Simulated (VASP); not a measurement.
The system is SmZn.

```
CELL_PARAMETERS angstrom
3.62200 0.00000 0.00000
0.00000 3.62200 0.00000
0.00000 0.00000 3.62200
ATOMIC_POSITIONS crystal
Sm 0.97087 0.98901 0.01742
Zn 0.47250 0.51640 0.53460
```

The cell isn't the ideal one: atoms moved at random, drawn with an rms of 0.15 Å.

| Property | Result |
| --- | --- |
| Program | VASP 6.6.1 |
| Task | relaxation of the atoms |
| Functional | optPBE-vdW |
| Potentials or basis | VASP PAW PBE potentials, release 64 (Sm_3, Zn), 4f in core |
| Cutoff | 520 eV |
| k mesh | 7 × 7 × 7 |
| Occupations | gaussian, width 0.05 eV |
| Spin | collinear spin, random start |
| Starting moments | [3.04, 0.0] μB |

At the start: pressure 1.3 GPa; volume 23.76 Å³/atom.

Task: Where does the relaxation end?

Result: Over 5 steps the energy falls by 8.8 meV/atom; space group Pm-3m (No. 221, to 0.05 Å); moment 0.00 μB per cell.

The path:
```
step  energy change (eV)  largest force (eV/Å)  pressure (GPa)
   1              0.0000                0.3039            1.29
   2             -0.0042                0.2646            1.23
   3             -0.0133                0.1489            1.14
   4             -0.0165                0.0741            1.06
   5             -0.0176                0.0018            1.10
```

Final structure:
```yaml
crystal:
  lattice:
    - [3.62200, 0.00000, 0.00000]
    - [0.00000, 3.62200, 0.00000]
    - [0.00000, 0.00000, 3.62200]
  atoms:
    - { symbol: Sm, position: [0.97087, 0.98901, 0.01742] }
    - { symbol: Zn, position: [0.47086, 0.48909, 0.51723] }
```

Caveat: the magnetic or orbital state may not be the lowest; the PAW data sets were made with another functional, which shifts forces and pressure a little.

Time and hardware: the optPBE-vdW relaxation behind this (2 atoms in its input) took 8.9 min on one MPI rank of Intel Xeon Platinum 8488C (Sapphire Rapids). Launch command: `mpirun -np 1 vasp_std > vasp.out`. The host was shared with other jobs.
